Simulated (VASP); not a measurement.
# LiGaIr (P6_3/mmc) in VASP: single point with PBEsol

Aim: the single point of LiGaIr with PBEsol.

Program: VASP 6.6.1. These are calculated values, not measurements. Logs are shortened: lines on timing, memory, paths and dates and some standing lists are left out, and cuts for length are marked.

**1. The crystal as given**

The structure is hexagonal, space group P6_3/mmc (No. 194). The conventional cell has a = 4.041 Å, b = 4.041 Å, c = 5.445 Å, α = 90.00°, β = 90.00°, γ = 120.00°. Around Li (site symmetry -6m2) lie 3 Ga at 2.33 Å. Around Ga (site symmetry -6m2) lie 3 Li at 2.33 Å. Ir (site symmetry -3m) has 6 Li at 2.70 Å and 6 Ga at 2.70 Å and 2 Ir at 2.72 Å as nearest neighbours.

The cell comes from a database or a generator and needn't be the stable form of this composition.

**2. Single point, PBEsol**

Input file INCAR:

```
SYSTEM = LiGaIr
PREC = Accurate
ENCUT = 520
EDIFF = 1E-6
ISMEAR = 1
SIGMA = 0.1
LREAL = .False.
LASPH = .True.
NELM = 60
ALGO = Normal
ISIF = 2
LWAVE = .False.
LCHARG = .True.
GGA = PS
LELF = .True.
LVHAR = .True.
NBANDS = 34
```

Input file KPOINTS:

```
Automatic mesh
0
Gamma
  7 7 4
  0 0 0
```

Input file POSCAR:

```
LiGaIr
1.0
    4.0406105100      0.0000000000      0.0000000000
   -2.0203052500      3.4992713400      0.0000000000
    0.0000000000      0.0000000000      5.4452984500
Li Ga Ir
2 2 2
Direct
    0.3333333300      0.6666666700      0.7500000000
    0.6666666700      0.3333333300      0.2500000000
    0.3333333300      0.6666666700      0.2500000000
    0.6666666700      0.3333333300      0.7500000000
    0.0000000000      0.0000000000      0.0000000000
    0.0000000000      0.0000000000      0.5000000000
```

Potentials or basis: VASP PAW PBE potentials, release 64 (Li_sv, Ga_d, Ir).

Launch:

```console
> cat potpaw_PBE.64/Li_sv/POTCAR potpaw_PBE.64/Ga_d/POTCAR potpaw_PBE.64/Ir/POTCAR > POTCAR
> mpirun -np 1 vasp_std > vasp.out
```

OUTCAR:

```text
SYSTEM = LiGaIr
   PREC = Accurate
   ENCUT = 520
   EDIFF = 1E-6
   ISMEAR = 1
   LREAL = .False.
   LASPH = .True.
   NELM = 60
   ISIF = 2
   GGA = PS

 ion  position               nearest neighbor table
   1  0.333  0.667  0.750-   4 2.33   4 2.33   4 2.33   6 2.70   5 2.70   6 2.70   5 2.70   6 2.70
                             5 2.70   3 2.72   3 2.72
   2  0.667  0.333  0.250-   3 2.33   3 2.33   3 2.33   6 2.70   5 2.70   5 2.70   6 2.70   5 2.70
                             6 2.70   4 2.72   4 2.72
   3  0.333  0.667  0.250-   2 2.33   2 2.33   2 2.33   6 2.70   5 2.70   6 2.70   5 2.70   6 2.70
                             5 2.70   1 2.72   1 2.72
   4  0.667  0.333  0.750-   1 2.33   1 2.33   1 2.33   6 2.70   5 2.70   5 2.70   6 2.70   5 2.70
                             6 2.70   2 2.72   2 2.72
   5  0.000  0.000  0.000-   1 2.70   2 2.70   3 2.70   4 2.70   1 2.70   3 2.70   2 2.70   4 2.70
                             2 2.70   4 2.70   1 2.70   3 2.70   6 2.72   6 2.72
   6  0.000  0.000  0.500-   1 2.70   2 2.70   3 2.70   4 2.70   1 2.70   3 2.70   2 2.70   4 2.70
                             2 2.70   4 2.70   1 2.70   3 2.70   5 2.72   5 2.72

  LATTYP: Found a hexagonal cell.
 ALAT       =     4.0406105100
 C/A-ratio  =     1.3476425002

  Lattice vectors:

 A1 = (   4.0406105100,   0.0000000000,   0.0000000000)
 A2 = (  -2.0203052500,   3.4992713400,   0.0000000000)
 A3 = (   0.0000000000,   0.0000000000,   5.4452984500)

Analysis of symmetry for initial positions (statically):
=====================================================================
 Subroutine PRICEL returns:
 Original cell was already a primitive cell.

 Routine SETGRP: Setting up the symmetry group for a
 hexagonal supercell.

 Subroutine GETGRP returns: Found 24 space group operations
 (whereof 12 operations were pure point group operations)
 out of a pool of 24 trial point group operations.

The static configuration has the point symmetry D_3d.
 The point group associated with its full space group is D_6h.

Analysis of symmetry for dynamics (positions and initial velocities):
=====================================================================
 Subroutine PRICEL returns:
 Original cell was already a primitive cell.

 Routine SETGRP: Setting up the symmetry group for a
 hexagonal supercell.

 Subroutine GETGRP returns: Found 24 space group operations
 (whereof 12 operations were pure point group operations)
 out of a pool of 24 trial point group operations.

The dynamic configuration has the point symmetry D_3d.
 The point group associated with its full space group is D_6h.

 Subroutine INISYM returns: Found 24 space group operations
 (whereof 12 operations are pure point group operations),
 and found     1 'primitive' translations

----------------------------------------------------------------------------------------

                                     Primitive cell

  volume of cell :      76.9921

  direct lattice vectors                    reciprocal lattice vectors
     4.040610510  0.000000000  0.000000000     0.247487353  0.142886890  0.000000000
    -2.020305250  3.499271340  0.000000000     0.000000000  0.285773781  0.000000000
     0.000000000  0.000000000  5.445298450     0.000000000  0.000000000  0.183644663

  length of vectors
     4.040610510  4.040610500  5.445298450     0.285773780  0.285773781  0.183644663

  position of ions in fractional coordinates (direct lattice)
     0.333333330  0.666666670  0.750000000
     0.666666670  0.333333330  0.250000000
     0.333333330  0.666666670  0.250000000
     0.666666670  0.333333330  0.750000000
     0.000000000  0.000000000  0.000000000
     0.000000000  0.000000000  0.500000000

  ion indices of the primitive-cell ions
   primitive index   ion index
                 1           1
                 2           2
                 3           3
                 4           4
                 5           5
                 6           6

----------------------------------------------------------------------------------------

 KPOINTS: Automatic mesh

Automatic generation of k-mesh.
 Grid dimensions read from file:
 generate k-points for:    7    7    4

 Generating k-lattice:

  Cartesian coordinates                     Fractional coordinates (reciprocal lattice)
     0.035355336  0.020412413  0.000000000     0.142857143  0.000000000  0.000000000
     0.000000000  0.040824826  0.000000000     0.000000000  0.142857143  0.000000000
     0.000000000  0.000000000  0.045911166     0.000000000  0.000000000  0.250000000

  Length of vectors
     0.040824826  0.040824826  0.045911166

  Shift w.r.t. Gamma in fractional coordinates (k-lattice)
     0.000000000  0.000000000  0.000000000

 Subroutine IBZKPT returns following result:
 ===========================================

 Found     24 irreducible k-points:

 Following reciprocal coordinates:
            Coordinates               Weight
  0.000000  0.000000  0.000000      1.000000
  0.142857 -0.000000  0.000000      6.000000
  0.285714 -0.000000  0.000000      6.000000
  0.428571 -0.000000  0.000000      6.000000
  0.142857  0.142857  0.000000      6.000000
  0.285714  0.142857  0.000000     12.000000
[... 16 lines left out ...]
  0.428571  0.142857  0.500000      6.000000
  0.285714  0.285714  0.500000      6.000000
   k-points           NKPTS =     24   k-points in BZ     NKDIM =     24   number of bands    NBANDS=     34
   number of dos      NEDOS =    301   number of ions     NIONS =      6
   total plane-waves  NPLWV =  36000
   dimension x,y,z NGX =    30 NGY =   30 NGZ =   40
   dimension x,y,z NGXF=    60 NGYF=   60 NGZF=   80
   ions per type =               2   2   2
   NGX,Y,Z   is equivalent  to a cutoff of  12.34, 12.34, 12.21 a.u.
   NGXF,Y,Z  is equivalent  to a cutoff of  24.69, 24.69, 24.42 a.u.
 SYSTEM =  LiGaIr
   PREC   = accura    normal or accurate (medium, high low for compatibility)
   ISTART =      0    job   : 0-new  1-cont  2-samecut
   ICHARG =      2    charge: 1-file 2-atom 10-const
   ISPIN  =      1    spin polarized calculation?
   LNONCOLLINEAR =      F non collinear calculations
   LSORBIT =      F    spin-orbit coupling
   LASPH  =      T    aspherical Exc in radial PAW
   ENCUT  =  520.0 eV  38.22 Ry    6.18 a.u.   7.51  7.51 10.12*2*pi/ulx,y,z
   NELM   =     60;   NELMIN=  2; NELMDL= -5     # of ELM steps
   EDIFF  = 0.1E-05   stopping-criterion for ELM
   LREAL  =      F    real-space projection
   EDIFFG = 0.1E-04   stopping-criterion for IOM
   NSW    =      0    number of steps for IOM
   IBRION =     -1    ionic relax: 0-MD 1-quasi-New 2-CG
   NFREE  =      0    steps in history (QN), initial steepest desc. (CG)
   ISIF   =      2    stress and relaxation
   ISYM   =      2    0-nonsym 1-usesym 2-fastsym
   POTIM  = 0.5000    time-step for ionic-motion
   TEBEG  =    0.0;   TEEND  =   0.0 temperature during run
   PSTRESS=    0.0 pullay stress
   NELECT =      50.0000    total number of electrons
   NUPDOWN=      -1.0000    fix difference up-down
   EMIN   =  10.00;   EMAX   =-10.00  energy-range for DOS
   EFERMI =   0.00;   METHOD = LEGACY
   ISMEAR =     1;   SIGMA  =   0.10  broadening in eV -4-tet -1-fermi 0-gaus
   EFERMI_NEDOS =   21; number of points for ismear=-14 and -15
   IALGO  =     38    algorithm
   IMIX   =      4    mixing-type and parameters
     AMIX     =   0.40;   BMIX     =  1.00
     AMIX_MAG =   1.60;   BMIX_MAG =  1.00
  volume/ion in A,a.u.               =      12.83        86.59
  Fermi-wavevector in a.u.,A,eV,Ry     =   1.417695  2.679055 27.345784  2.009858
  Thomas-Fermi vector in A             =   2.538898
   LORBIT       =      0    0 simple, 1 ext, 2 COOP (PROOUT), +10 PAW based schemes
   GGA     = PS    functional components
   LHFCALC =     F    Hartree Fock is set to
   AEXX    =    0.0000 exact exchange contribution
   IVDW    =     0    specifies the selected vdW correction
   LEPSILON=     F    determine dielectric tensor
   LRPA    =     F    only Hartree local field effects (RPA)
 non-spin polarized calculation
 Methfessel and Paxton  Order N= 1 SIGMA  =   0.10
  energy-cutoff  :      520.00
  volume of cell :       76.99
 maximum number of plane-waves:      2101
 NGX is ok and might be reduce to    30
   NGX = 15   NGY = 15   NGZ = 21

 number of electron      50.0000024 magnetization

 Free energy of the ion-electron system (eV)
  ---------------------------------------------------
  ext. energy  EPLUGINS =         0.00000000
  ---------------------------------------------------
  free energy    TOTEN  =       -32.78167623 eV

  energy without entropy =      -32.78022834  energy(sigma->0) =      -32.78119360

 E-fermi :   6.7267     XC(G=0): -12.2615

 val. band max:        6.6910392848   @ k =   0.0000   0.0000   0.0000
 cond. band min:       6.7592826954   @ k =   0.4286  -0.0000   0.0000
 fundamental gap:      0.0682434106
 Fermi energy:         6.7267294731

 k-point     1 :       0.0000    0.0000    0.0000
  band No.  band energies     occupation
      1     -37.6279      2.00000
      2     -37.6225      2.00000
      3      -7.7304      2.00000
      4      -7.7304      2.00000
      5      -7.7294      2.00000
      6      -7.7294      2.00000
[... 26 lines left out ...]
     33      12.7014      0.00000
     34      14.1335      0.00000

 k-point     2 :       0.1429   -0.0000    0.0000
  band No.  band energies     occupation
      1     -37.6274      2.00000
      2     -37.6228      2.00000
      3      -7.7269      2.00000
      4      -7.7235      2.00000
      5      -7.7225      2.00000
      6      -7.7207      2.00000
[... 26 lines left out ...]
     33      14.0772      0.00000
     34      15.1803      0.00000
[... 775 lines left out ...]
     33      15.2806      0.00000
     34      15.2806      0.00000

 k-point    24 :       0.2857    0.2857    0.5000
  band No.  band energies     occupation
      1     -37.6241      2.00000
      2     -37.6241      2.00000
      3      -7.7149      2.00000
      4      -7.7149      2.00000
      5      -7.6971      2.00000
      6      -7.6971      2.00000
[... 26 lines left out ...]
     33      14.8212      0.00000
     34      14.8212      0.00000

------------------------ aborting loop because EDIFF is reached ----------------------------------------

  FORCE on cell =-STRESS in cart. coord.  units (eV):
  Direction    XX          YY          ZZ          XY          YZ          ZX
  --------------------------------------------------------------------------------------
  -------------------------------------------------------------------------------------
  Total       -0.8509645     -0.8509645     -1.1953713     -0.0000000      0.0000000     -0.0000000
  in kB      -17.7082530    -17.7082530    -24.8752311     -0.0000000      0.0000000     -0.0000000
  external PRESSURE =     -20.0972457 kB  Pullay stress =       0.0000000 kB

 VOLUME and BASIS-vectors are now :
 -----------------------------------------------------------------------------
  energy-cutoff  :      520.00
  volume of cell :       76.99
      direct lattice vectors                 reciprocal lattice vectors
     4.040610510  0.000000000  0.000000000     0.247487353  0.142886890  0.000000000
    -2.020305250  3.499271340  0.000000000     0.000000000  0.285773781  0.000000000
     0.000000000  0.000000000  5.445298450     0.000000000  0.000000000  0.183644663

 POSITION                                       TOTAL-FORCE (eV/Angst)
 -----------------------------------------------------------------------------------
     -0.00000      2.33285      4.08397        -0.000000     -0.000000      0.000000
      2.02031      1.16642      1.36132        -0.000000      0.000000      0.000000
     -0.00000      2.33285      1.36132         0.000000     -0.000000      0.000000
      2.02031      1.16642      4.08397        -0.000000      0.000000      0.000000
      0.00000      0.00000      0.00000         0.000000     -0.000000      0.000000
      0.00000      0.00000      2.72265        -0.000000     -0.000000      0.000000
 -----------------------------------------------------------------------------------
    total drift:                               -0.000002      0.000001      0.000000

  FREE ENERGIE OF THE ION-ELECTRON SYSTEM (eV)
  ---------------------------------------------------
  free  energy   TOTEN  =       -32.7816762307 eV

  energy  without entropy=      -32.7802283358  energy(sigma->0) =      -32.78119360
```

Wall time 2 min (1 thread of Intel Xeon 8259CL, shared host); peak memory 0.19 GiB.

What came out:

* Free energy: -32.7817 eV
* Band gap on the k mesh: none (metal or under the smearing width)

Caveat: the cutoff is under 1.25 times the usual one of these potentials, so pressure, stress and relaxed cells hold a basis-set (Pulay) error; the PAW data sets were made with another functional, which shifts forces and pressure a little.
